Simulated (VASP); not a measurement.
## SrVO3: a series over U

What does DFT+U do to SrVO3? The start is a cell from a database of measured crystal structures.

Main program and level: VASP 6.6.1; PBEsol, spin-polarised from a ferromagnetic start (one magnetic atom a cell); plane waves and PAW (Sr_sv, V_sv, O), in the first sound run; inputs show where later runs differ.

## (1) Set-up

It takes space group Pm-3m (No. 221, cubic). The conventional cell has a = 3.841 Å, b = 3.841 Å, c = 3.841 Å, α = 90.00°, β = 90.00°, γ = 90.00°. Sr has 12 O at 2.72 Å nearest. V has 6 O at 1.92 Å nearest. O has 2 V at 1.92 Å and 4 Sr at 2.72 Å nearest. Farther neighbours and most contacts between anions are not listed.

Coordinates:

```
Sr V O
1.0
     3.84090    0.00000    0.00000
     0.00000    3.84090    0.00000
     0.00000    0.00000    3.84090
Sr V O
1 1 3
Direct
  0.50000 0.50000 0.50000
  0.00000 0.00000 0.00000
  0.50000 0.00000 0.00000
  0.00000 0.50000 0.00000
  0.00000 0.00000 0.50000
```

## (2) Series over U, U 0, J 0

U penalises partly filled orbitals; repeating the run over U shows how far moments and gap depend on it.

INCAR reads:

```
SYSTEM = SrVO3
PREC = Accurate
ENCUT = 480
EDIFF = 1E-06
NELM = 150
ISMEAR = 0
SIGMA = 0.05
LREAL = .FALSE.
ALGO = Normal
GGA = PS
NBANDS = 29
ISPIN = 2
MAGMOM = 0 2 0 0 0
LMAXMIX = 4
LORBIT = 11
LWAVE = .FALSE.
LCHARG = .FALSE.
AMIX = 0.2
BMIX = 1E-04
AMIX_MAG = 0.8
BMIX_MAG = 1E-04
NEDOS = 1200
```

POSCAR reads:

```
SrVO3
1.0
    3.8408994000      0.0000000000      0.0000000000
    0.0000000000      3.8408994000      0.0000000000
    0.0000000000      0.0000000000      3.8408994000
Sr V O
1 1 3
Direct
    0.5000000000      0.5000000000      0.5000000000
    0.0000000000      0.0000000000      0.0000000000
    0.5000000000      0.0000000000      0.0000000000
    0.0000000000      0.5000000000      0.0000000000
    0.0000000000      0.0000000000      0.5000000000
```

KPOINTS reads:

```
Automatic mesh
0
Gamma
5 5 5
0 0 0
```

PAW data sets: Sr_sv, V_sv and O (PBE family, release 64).

On the command line:

```bash
$ mpirun -np 1 vasp_std
```

Output:

```text
[banner, memory and clock lines left out]
running    1 mpi-ranks, on    1 nodes
 distrk:  each k-point on    1 cores,    1 groups
 distr:  one band on    1 cores,    1 groups

 POSCAR found type information on POSCAR SrV O
 POSCAR found :  3 types and       5 ions
|                                                                             |
|               ----> ADVICE to this user running VASP <----                  |
|                                                                             |
|     You enforced a specific xc type in the INCAR file but a different       |
|     [... a line on the potential file left out ...]
|     I HOPE YOU KNOW WHAT YOU ARE DOING!                                     |
|                                                                             |

 LDA part: xc-table for (Slater+PW92), standard interpolation
 POSCAR, INCAR and KPOINTS ok, starting setup
 FFT: planning ... GRIDC
 FFT: planning ... GRID_SOFT
 FFT: planning ... GRID
 WAVECAR not read
 entering main loop
       N       E                     dE             d eps       ncg     rms          rms(c)
DAV:   1     0.368093107538E+03    0.36809E+03   -0.20711E+04  1160   0.137E+03
DAV:   2    -0.265946086924E+02   -0.39469E+03   -0.38194E+03  1340   0.404E+02
DAV:   3    -0.500981294210E+02   -0.23504E+02   -0.23316E+02  1416   0.102E+02
DAV:   4    -0.509115228218E+02   -0.81339E+00   -0.81143E+00  1852   0.136E+01
DAV:   5    -0.509199598192E+02   -0.84370E-02   -0.84356E-02  1394   0.122E+00    0.402E+01
DAV:   6    -0.419664681087E+02    0.89535E+01   -0.16081E+01  1403   0.360E+01    0.233E+01
DAV:   7    -0.416093614649E+02    0.35711E+00   -0.65153E+00  1461   0.175E+01    0.151E+01
DAV:   8    -0.422521639511E+02   -0.64280E+00   -0.67321E+00  1320   0.246E+01    0.169E+01
DAV:   9    -0.414802406332E+02    0.77192E+00   -0.10022E+00  1375   0.959E+00    0.370E+00
DAV:  10    -0.413368735393E+02    0.14337E+00   -0.41892E-01  1429   0.514E+00    0.875E-01
DAV:  11    -0.413377267234E+02   -0.85318E-03   -0.31863E-02  1372   0.119E+00    0.719E-01
DAV:  12    -0.413398041021E+02   -0.20774E-02   -0.34134E-03  1633   0.488E-01    0.585E-01
DAV:  13    -0.413368534549E+02    0.29506E-02   -0.93123E-03  1511   0.812E-01    0.276E-01
DAV:  14    -0.413369623123E+02   -0.10886E-03   -0.80089E-04  1441   0.169E-01    0.948E-02
DAV:  15    -0.413369287182E+02    0.33594E-04   -0.64308E-05  1393   0.635E-02    0.385E-02
DAV:  16    -0.413369188458E+02    0.98725E-05   -0.21751E-05  1481   0.287E-02    0.169E-02
DAV:  17    -0.413369158672E+02    0.29785E-05   -0.14857E-05  1359   0.347E-02    0.131E-02
DAV:  18    -0.413369157771E+02    0.90112E-07   -0.17931E-06   891   0.125E-02
   1 F= -.41336916E+02 E0= -.41335035E+02  d E =-.376181E-02  mag=     0.7600
```

Wall time 38 s (1 MPI rank of AMD EPYC 7R43, shared host); peak memory 0.15 GiB.

The logs omit lines about the potential files and the build; timing stands in the text.

OUTCAR, selected parts (step 2):

```text
ion  position               nearest neighbor table
   1  0.500  0.500  0.500-   3 2.72   4 2.72   5 2.72   3 2.72   4 2.72   3 2.72   5 2.72   3 2.72
                             4 2.72   5 2.72   4 2.72   5 2.72   2 3.33   2 3.33   2 3.33   2 3.33
   2  0.000  0.000  0.000-   3 1.92   4 1.92   5 1.92   5 1.92   4 1.92   3 1.92   1 3.33   1 3.33
                             1 3.33   1 3.33   1 3.33   1 3.33   1 3.33   1 3.33
   3  0.500  0.000  0.000-   2 1.92   2 1.92   1 2.72   1 2.72   1 2.72   1 2.72
   4  0.000  0.500  0.000-   2 1.92   2 1.92   1 2.72   1 2.72   1 2.72   1 2.72
   5  0.000  0.000  0.500-   2 1.92   2 1.92   1 2.72   1 2.72   1 2.72   1 2.72

  LATTYP: Found a simple cubic cell.
 ALAT       =     3.8408994000

 Subroutine GETGRP returns: Found 48 space group operations
 (whereof 48 operations were pure point group operations)

The static configuration has the point symmetry O_h .

 Found     10 irreducible k-points:

   k-points           NKPTS =     10   k-points in BZ     NKDIM =     10   number of bands    NBANDS=     29

   dimension x,y,z NGX =    28 NGY =   28 NGZ =   28
   dimension x,y,z NGXF=    56 NGYF=   56 NGZF=   56

   ENCUT  =  480.0 eV  35.28 Ry    5.94 a.u.   6.86  6.86  6.86*2*pi/ulx,y,z

   NELECT =      41.0000    total number of electrons

 k-points in reciprocal lattice and weights: Automatic mesh
   0.00000000  0.00000000  0.00000000       0.008
   0.20000000  0.00000000  0.00000000       0.048
   0.40000000  0.00000000  0.00000000       0.048
   0.20000000  0.20000000  0.00000000       0.096
   0.40000000  0.20000000  0.00000000       0.192
   0.40000000  0.40000000  0.00000000       0.096
   0.20000000  0.20000000  0.20000000       0.064
   0.40000000  0.20000000  0.20000000       0.192
   0.40000000  0.40000000  0.20000000       0.192
   0.40000000  0.40000000  0.40000000       0.064

 average (electrostatic) potential at core
       1 -33.9207       2 -75.8131       3 -69.5695       4 -69.5695       5 -69.5695

 E-fermi :   6.0810

 spin component 1
 k-point     1 :       0.0000    0.0000    0.0000
  band No.  band energies     occupation
    ...
     19       3.7472      1.00000
     20       3.7472      1.00000
     21       4.7977      1.00000
     22       4.7977      1.00000
     23       4.7977      1.00000
     24       7.2038      0.00000
     25       7.2038      0.00000
     26       9.5982      0.00000
     27       9.5982      0.00000
     28      10.7061      0.00000
    ...

 k-point     2 :       0.2000    0.0000    0.0000
  band No.  band energies     occupation
    ...
     19       3.4979      1.00000
     20       3.4979      1.00000
     21       4.8373      1.00000
     22       5.7046      1.00000
     23       5.7046      1.00000
     24       7.2118      0.00000
     25       8.2816      0.00000
     26      10.2685      0.00000
     27      10.2992      0.00000
     28      11.6330      0.00000
    ...

 k-point     3 :       0.4000    0.0000    0.0000
  band No.  band energies     occupation
    ...
     17       1.6680      1.00000
     18       2.0780      1.00000
     19       3.3161      1.00000
     20       3.3161      1.00000
     21       4.9032      1.00000
     22       6.6815      0.00000
     23       6.6815      0.00000
     24       7.2200      0.00000
     25       9.3983      0.00000
     26      11.4419      0.00000
    ...

 k-point     4 :       0.2000    0.2000    0.0000
  band No.  band energies     occupation
    ...
     19       3.0236      1.00000
     20       3.2400      1.00000
     21       5.6395      1.00000
     22       5.7760      1.00000
     23       5.9742      0.99873
     24       7.7307      0.00000
     25       8.9164      0.00000
     26      10.7821      0.00000
     27      10.9441      0.00000
     28      12.0733      0.00000
    ...

 k-point     5 :       0.4000    0.2000    0.0000
  band No.  band energies     occupation
    ...
     17       2.0928      1.00000
     18       2.7050      1.00000
     19       2.7120      1.00000
     20       3.1769      1.00000
     21       5.7193      1.00000
     22       6.6690      0.00000
     23       6.6916      0.00000
     24       7.8633      0.00000
     25       9.9969      0.00000
     26      11.7599      0.00000
    ...

 k-point     6 :       0.4000    0.4000    0.0000
  band No.  band energies     occupation
    ...
     16       1.0552      1.00000
     17       2.1544      1.00000
     18       2.3711      1.00000
     19       2.5352      1.00000
     20       3.8868      1.00000
     21       6.6323      0.00000
     22       6.6733      0.00000
     23       6.9693      0.00000
     24       8.1969      0.00000
     25      11.1153      0.00000
    ...

  Total       -1.2158116     -1.2158116     -1.2158116     -0.0000000     -0.0000000     -0.0000000
  in kB      -34.3777983    -34.3777983    -34.3777983     -0.0000000     -0.0000000     -0.0000000
  external PRESSURE =     -34.3777983 kB  Pullay stress =       0.0000000 kB

  energy-cutoff  :      480.00
  volume of cell :       56.66
      direct lattice vectors                 reciprocal lattice vectors
     3.840899400  0.000000000  0.000000000     0.260355686  0.000000000  0.000000000
     0.000000000  3.840899400  0.000000000     0.000000000  0.260355686  0.000000000
     0.000000000  0.000000000  3.840899400     0.000000000  0.000000000  0.260355686

 POSITION                                       TOTAL-FORCE (eV/Angst)
 -----------------------------------------------------------------------------------
      1.92045      1.92045      1.92045         0.000000      0.000000      0.000000
      0.00000      0.00000      0.00000         0.000000      0.000000      0.000000
      1.92045      0.00000      0.00000         0.000000      0.000000      0.000000
      0.00000      1.92045      0.00000         0.000000      0.000000      0.000000
      0.00000      0.00000      1.92045         0.000000      0.000000      0.000000
 -----------------------------------------------------------------------------------
    total drift:                                0.000000      0.000000     -0.000000

  FREE ENERGIE OF THE ION-ELECTRON SYSTEM (eV)
  ---------------------------------------------------
  free  energy   TOTEN  =       -41.3369157771 eV

  energy  without entropy=      -41.3331539657  energy(sigma->0) =      -41.33503487

 total charge
# of ion       s       p       d       tot
------------------------------------------
    1        1.998   5.765   0.223   7.987
    2        2.289   6.358   2.961  11.608
    3        1.563   3.464   0.000   5.028
    4        1.563   3.464   0.000   5.028
    5        1.563   3.464   0.000   5.028
--------------------------------------------------
tot          8.977  22.516   3.184  34.678

 magnetization (x)
# of ion       s       p       d       tot
------------------------------------------
    1        0.000  -0.001   0.003   0.002
    2        0.004   0.005   0.692   0.702
    3       -0.001  -0.002   0.000  -0.002
    4       -0.001  -0.002   0.000  -0.002
    5       -0.001  -0.002   0.000  -0.002
--------------------------------------------------
tot          0.002  -0.000   0.695   0.697

[... 6 further parts left out ...]
```

The cell holds one magnetic atom, so no antiferromagnetic order fits into it. The k-mesh is coarse for a metal. LASPH is off, so gradient terms of the non-spherical density inside the spheres are left out; for open d or f shells this can shift gaps and moments. The PAW data sets were made with PBE, which is usual practice but a small mismatch for other functionals. Oxides and halides of V are often magnetic insulators, and a metal at this level, without U or exact exchange, may be an artefact, though some of them are metals in fact.

Numbers from this step:

```
electronic cycles                                 : 18
electrons                                         : 41
free energy (TOTEN)                               : -41.34 eV
energy at zero smearing                           : -41.34 eV
Fermi energy                                      : 6.081 eV
moment of the cell, from the last line of the log : 0.76 μB
labelled metallic, from the levels on this mesh   : yes
```

Spin moment in the PAW sphere by atom:

```csv
atom,spin moment in the PAW sphere (μB)
Sr1,0.002
V2,0.702
O3,-0.002
O4,-0.002
O5,-0.002
```

Energy at zero smearing: -41.33503 eV.

## (3) Series over U, U 4, J 0

This step: PBEsol, DFT+U (V d 4 eV), spin-polarised from a ferromagnetic start (one magnetic atom a cell); plane waves and PAW (Sr_sv, V_sv, O) (VASP 6.6.1).

Changes to INCAR since step 2:

```diff
@@ -13,2 +13,9 @@
 MAGMOM = 0 2 0 0 0
+LDAU = .TRUE.
+LDAUTYPE = 2
+LDAUL = -1 2 -1
+LDAUU = 0 4 0
+LDAUJ = 0 0 0
+LDAUPRINT = 1
+LASPH = .TRUE.
 LMAXMIX = 4
```

POSCAR is that of step 2.

KPOINTS is that of step 2.

On the command line:

```bash
$ mpirun -np 1 vasp_std
```

Output:

```text
[banner, memory and clock lines left out]
running    1 mpi-ranks, on    1 nodes
 distrk:  each k-point on    1 cores,    1 groups
 distr:  one band on    1 cores,    1 groups

 POSCAR found type information on POSCAR SrV O
 POSCAR found :  3 types and       5 ions
 [... a notice as in an earlier step ...]

 LDA part: xc-table for (Slater+PW92), standard interpolation
 POSCAR, INCAR and KPOINTS ok, starting setup
 FFT: planning ... GRIDC
 FFT: planning ... GRID_SOFT
 FFT: planning ... GRID
 WAVECAR not read
 entering main loop
       N       E                     dE             d eps       ncg     rms          rms(c)
DAV:   1     0.373068430071E+03    0.37307E+03   -0.20682E+04  1160   0.137E+03
DAV:   2    -0.238024221514E+02   -0.39687E+03   -0.38440E+03  1343   0.405E+02
DAV:   3    -0.469037655119E+02   -0.23101E+02   -0.22910E+02  1442   0.101E+02
DAV:   4    -0.477120759272E+02   -0.80831E+00   -0.80602E+00  1881   0.135E+01
DAV:   5    -0.477198278619E+02   -0.77519E-02   -0.77510E-02  1449   0.115E+00    0.394E+01
DAV:   6    -0.382800537624E+02    0.94398E+01   -0.17672E+01  1448   0.369E+01    0.231E+01
DAV:   7    -0.377366597646E+02    0.54339E+00   -0.81734E+00  1440   0.199E+01    0.150E+01
DAV:   8    -0.380192496410E+02   -0.28259E+00   -0.50901E+00  1293   0.219E+01    0.155E+01
DAV:   9    -0.374578721659E+02    0.56138E+00   -0.14719E+00  1349   0.117E+01    0.160E+00
DAV:  10    -0.374685963519E+02   -0.10724E-01   -0.71423E-02  1367   0.161E+00    0.768E-01
DAV:  11    -0.374685192821E+02    0.77070E-04   -0.25119E-03  1537   0.307E-01    0.559E-01
DAV:  12    -0.374671611630E+02    0.13581E-02   -0.42838E-03  1810   0.521E-01    0.365E-01
DAV:  13    -0.374674224481E+02   -0.26129E-03   -0.82934E-04  1536   0.249E-01    0.160E-01
DAV:  14    -0.374673014737E+02    0.12097E-03   -0.90905E-04  1661   0.275E-01    0.864E-02
DAV:  15    -0.374672755817E+02    0.25892E-04   -0.11575E-04  1611   0.775E-02    0.261E-02
DAV:  16    -0.374672781744E+02   -0.25927E-05   -0.81082E-06  1402   0.173E-02    0.118E-02
DAV:  17    -0.374672780516E+02    0.12278E-06   -0.41724E-06  1147   0.143E-02
   1 F= -.37467278E+02 E0= -.37465586E+02  d E =-.338498E-02  mag=     1.0000
```

It took 43 s on 1 MPI rank; peak memory 0.15 GiB.

Parts of OUTCAR (step 3):

```text
The static configuration has the point symmetry O_h .

 Found     10 irreducible k-points:

   NELECT =      41.0000    total number of electrons

atom =   2  type =  2  l = 2

 onsite density matrix

spin component  1

  0.4573  0.0000 -0.0000  0.0000 -0.0000
  0.0000  0.4573  0.0000  0.0000 -0.0000
 -0.0000  0.0000  0.3148  0.0000 -0.0000
  0.0000  0.0000  0.0000  0.4573  0.0000
 -0.0000 -0.0000 -0.0000  0.0000  0.3148

spin component  2

  0.1052 -0.0000  0.0000 -0.0000  0.0000
 -0.0000  0.1052 -0.0000 -0.0000  0.0000
  0.0000 -0.0000  0.2858 -0.0000 -0.0000
 -0.0000 -0.0000 -0.0000  0.1052 -0.0000
  0.0000  0.0000 -0.0000 -0.0000  0.2858

 occupancies and eigenvectors

  o =  0.1052  v =  0.0000  0.0000  0.0000  0.0000  0.0000  0.0000 -0.9143  0.0000 -0.4051  0.0000      0.0000  0.0000  0.0000  0.0000  0.0000  0.0000  0.0000  0.0000  0.0000  0.0000
  o =  0.1052  v =  0.0000  0.0000  0.0000  0.0000  0.0000  0.0000 -0.4051 -0.0000  0.9143  0.0000      0.0000  0.0000  0.0000  0.0000  0.0000  0.0000  0.0000  0.0000  0.0000  0.0000
  o =  0.1052  v =  0.0000  0.0000  0.0000  0.0000  0.0000  1.0000  0.0000  0.0000  0.0000  0.0000      0.0000  0.0000  0.0000  0.0000  0.0000  0.0000  0.0000  0.0000  0.0000  0.0000
  o =  0.2858  v =  0.0000  0.0000  0.0000  0.0000  0.0000  0.0000  0.0000 -0.0026 -0.0000  1.0000      0.0000  0.0000  0.0000  0.0000  0.0000  0.0000  0.0000  0.0000  0.0000  0.0000
  o =  0.2858  v =  0.0000  0.0000  0.0000  0.0000  0.0000  0.0000  0.0000 -1.0000 -0.0000 -0.0026      0.0000  0.0000  0.0000  0.0000  0.0000  0.0000  0.0000  0.0000  0.0000  0.0000
  o =  0.3148  v =  0.0000  0.0000  0.0047 -0.0000  1.0000  0.0000  0.0000  0.0000  0.0000  0.0000      0.0000  0.0000  0.0000  0.0000  0.0000  0.0000  0.0000  0.0000  0.0000  0.0000
  o =  0.3148  v =  0.0000 -0.0000 -1.0000 -0.0000  0.0047  0.0000  0.0000  0.0000  0.0000  0.0000      0.0000  0.0000  0.0000  0.0000  0.0000  0.0000  0.0000  0.0000  0.0000  0.0000
  o =  0.4573  v =  0.0000  0.6553 -0.0000 -0.7554 -0.0000  0.0000  0.0000  0.0000  0.0000  0.0000      0.0000  0.0000  0.0000  0.0000  0.0000  0.0000  0.0000  0.0000  0.0000  0.0000
  o =  0.4573  v =  0.0000 -0.7554  0.0000 -0.6553  0.0000  0.0000  0.0000  0.0000  0.0000  0.0000      0.0000  0.0000  0.0000  0.0000  0.0000  0.0000  0.0000  0.0000  0.0000  0.0000
  o =  0.4573  v =  1.0000  0.0000  0.0000  0.0000  0.0000  0.0000  0.0000  0.0000  0.0000  0.0000      0.0000  0.0000  0.0000  0.0000  0.0000  0.0000  0.0000  0.0000  0.0000  0.0000

 E-fermi :   5.7469

 spin component 1
 k-point     1 :       0.0000    0.0000    0.0000
  band No.  band energies     occupation
    ...
     19       3.8750      1.00000
     20       3.8750      1.00000
     21       4.3338      1.00000
     22       4.3338      1.00000
     23       4.3338      1.00000
     24       7.3479      0.00000
     25       7.3480      0.00000
     26       9.6776      0.00000
     27       9.6776      0.00000
     28      10.7749      0.00000
    ...

 k-point     2 :       0.2000    0.0000    0.0000
  band No.  band energies     occupation
    ...
     19       3.5982      1.00000
     20       3.5982      1.00000
     21       4.3680      1.00000
     22       5.3761      1.00000
     23       5.3761      1.00000
     24       7.3562      0.00000
     25       8.3974      0.00000
     26      10.3499      0.00000
     27      10.3892      0.00000
     28      11.7109      0.00000
    ...

 k-point     3 :       0.4000    0.0000    0.0000
  band No.  band energies     occupation
    ...
     17       1.7973      1.00000
     18       2.2172      1.00000
     19       3.4299      1.00000
     20       3.4299      1.00000
     21       4.4246      1.00000
     22       6.3525      0.00000
     23       6.3525      0.00000
     24       7.3645      0.00000
     25       9.4897      0.00000
     26      11.5474      0.00000
    ...

 k-point     4 :       0.2000    0.2000    0.0000
  band No.  band energies     occupation
    ...
     19       3.0102      1.00000
     20       3.3977      1.00000
     21       5.3052      1.00000
     22       5.4256      1.00000
     23       5.5992      0.99999
     24       7.8571      0.00000
     25       9.0308      0.00000
     26      10.8646      0.00000
     27      11.0294      0.00000
     28      12.1511      0.00000
    ...

  Total        0.4789327      0.4789327      0.4789327      0.0000000      0.0000000     -0.0000000
  in kB       13.5421079     13.5421079     13.5421079      0.0000000      0.0000000     -0.0000000
  external PRESSURE =      13.5421079 kB  Pullay stress =       0.0000000 kB

  FREE ENERGIE OF THE ION-ELECTRON SYSTEM (eV)
  ---------------------------------------------------
  free  energy   TOTEN  =       -37.4672780516 eV

  energy  without entropy=      -37.4638930687  energy(sigma->0) =      -37.46558556

 total charge
# of ion       s       p       d       tot
------------------------------------------
    1        1.999   5.766   0.225   7.990
    2        2.297   6.369   2.852  11.519
    3        1.563   3.481   0.000   5.044
    4        1.563   3.481   0.000   5.044
    5        1.563   3.481   0.000   5.044
--------------------------------------------------
tot          8.985  22.577   3.077  34.639

 magnetization (x)
# of ion       s       p       d       tot
------------------------------------------
    1       -0.000  -0.002   0.002  -0.000
    2        0.008   0.011   1.111   1.130
    3       -0.002  -0.060   0.000  -0.062
    4       -0.002  -0.060   0.000  -0.062
    5       -0.002  -0.060   0.000  -0.062
--------------------------------------------------
tot          0.001  -0.170   1.113   0.944

[... 9 parts as in an earlier step ...]

[... 9 further parts left out ...]
```

This step gave:

* electronic cycles: 17
* free energy (TOTEN): -37.47 eV
* energy at zero smearing: -37.47 eV
* Fermi energy: 5.747 eV
* moment of the cell, from the last line of the log: 1 μB

Spin moment in the PAW sphere by atom:

| atom | spin moment in the PAW sphere (μB) |
| --- | --- |
| Sr1 | 0.00 |
| V2 | 1.13 |
| O3 | -0.06 |
| O4 | -0.06 |
| O5 | -0.06 |

Energy at zero smearing: -37.46559 eV.

The run ends at a pressure of 1.35 GPa.

(Part 1 of 2 ends here.)

[Lines on the potential files, build, host, timing and source positions are cut from VASP's logs without a mark.]

[Logs are printed without paths, hosts, clocks, repeated set-up lines and the standing remarks that a program may print on its own settings, such as how far it seeks lower states.]

[Hosts, paths, dates, database ids (printed as entryN), source tags and the programs' standing remarks are cut or masked in the printed files.]

[In band tables of VASP the shares of atoms and orbitals are scaled to a sum of 1 inside the atoms' spheres.]

[Runs that stopped without an error message from VASP are left out.]
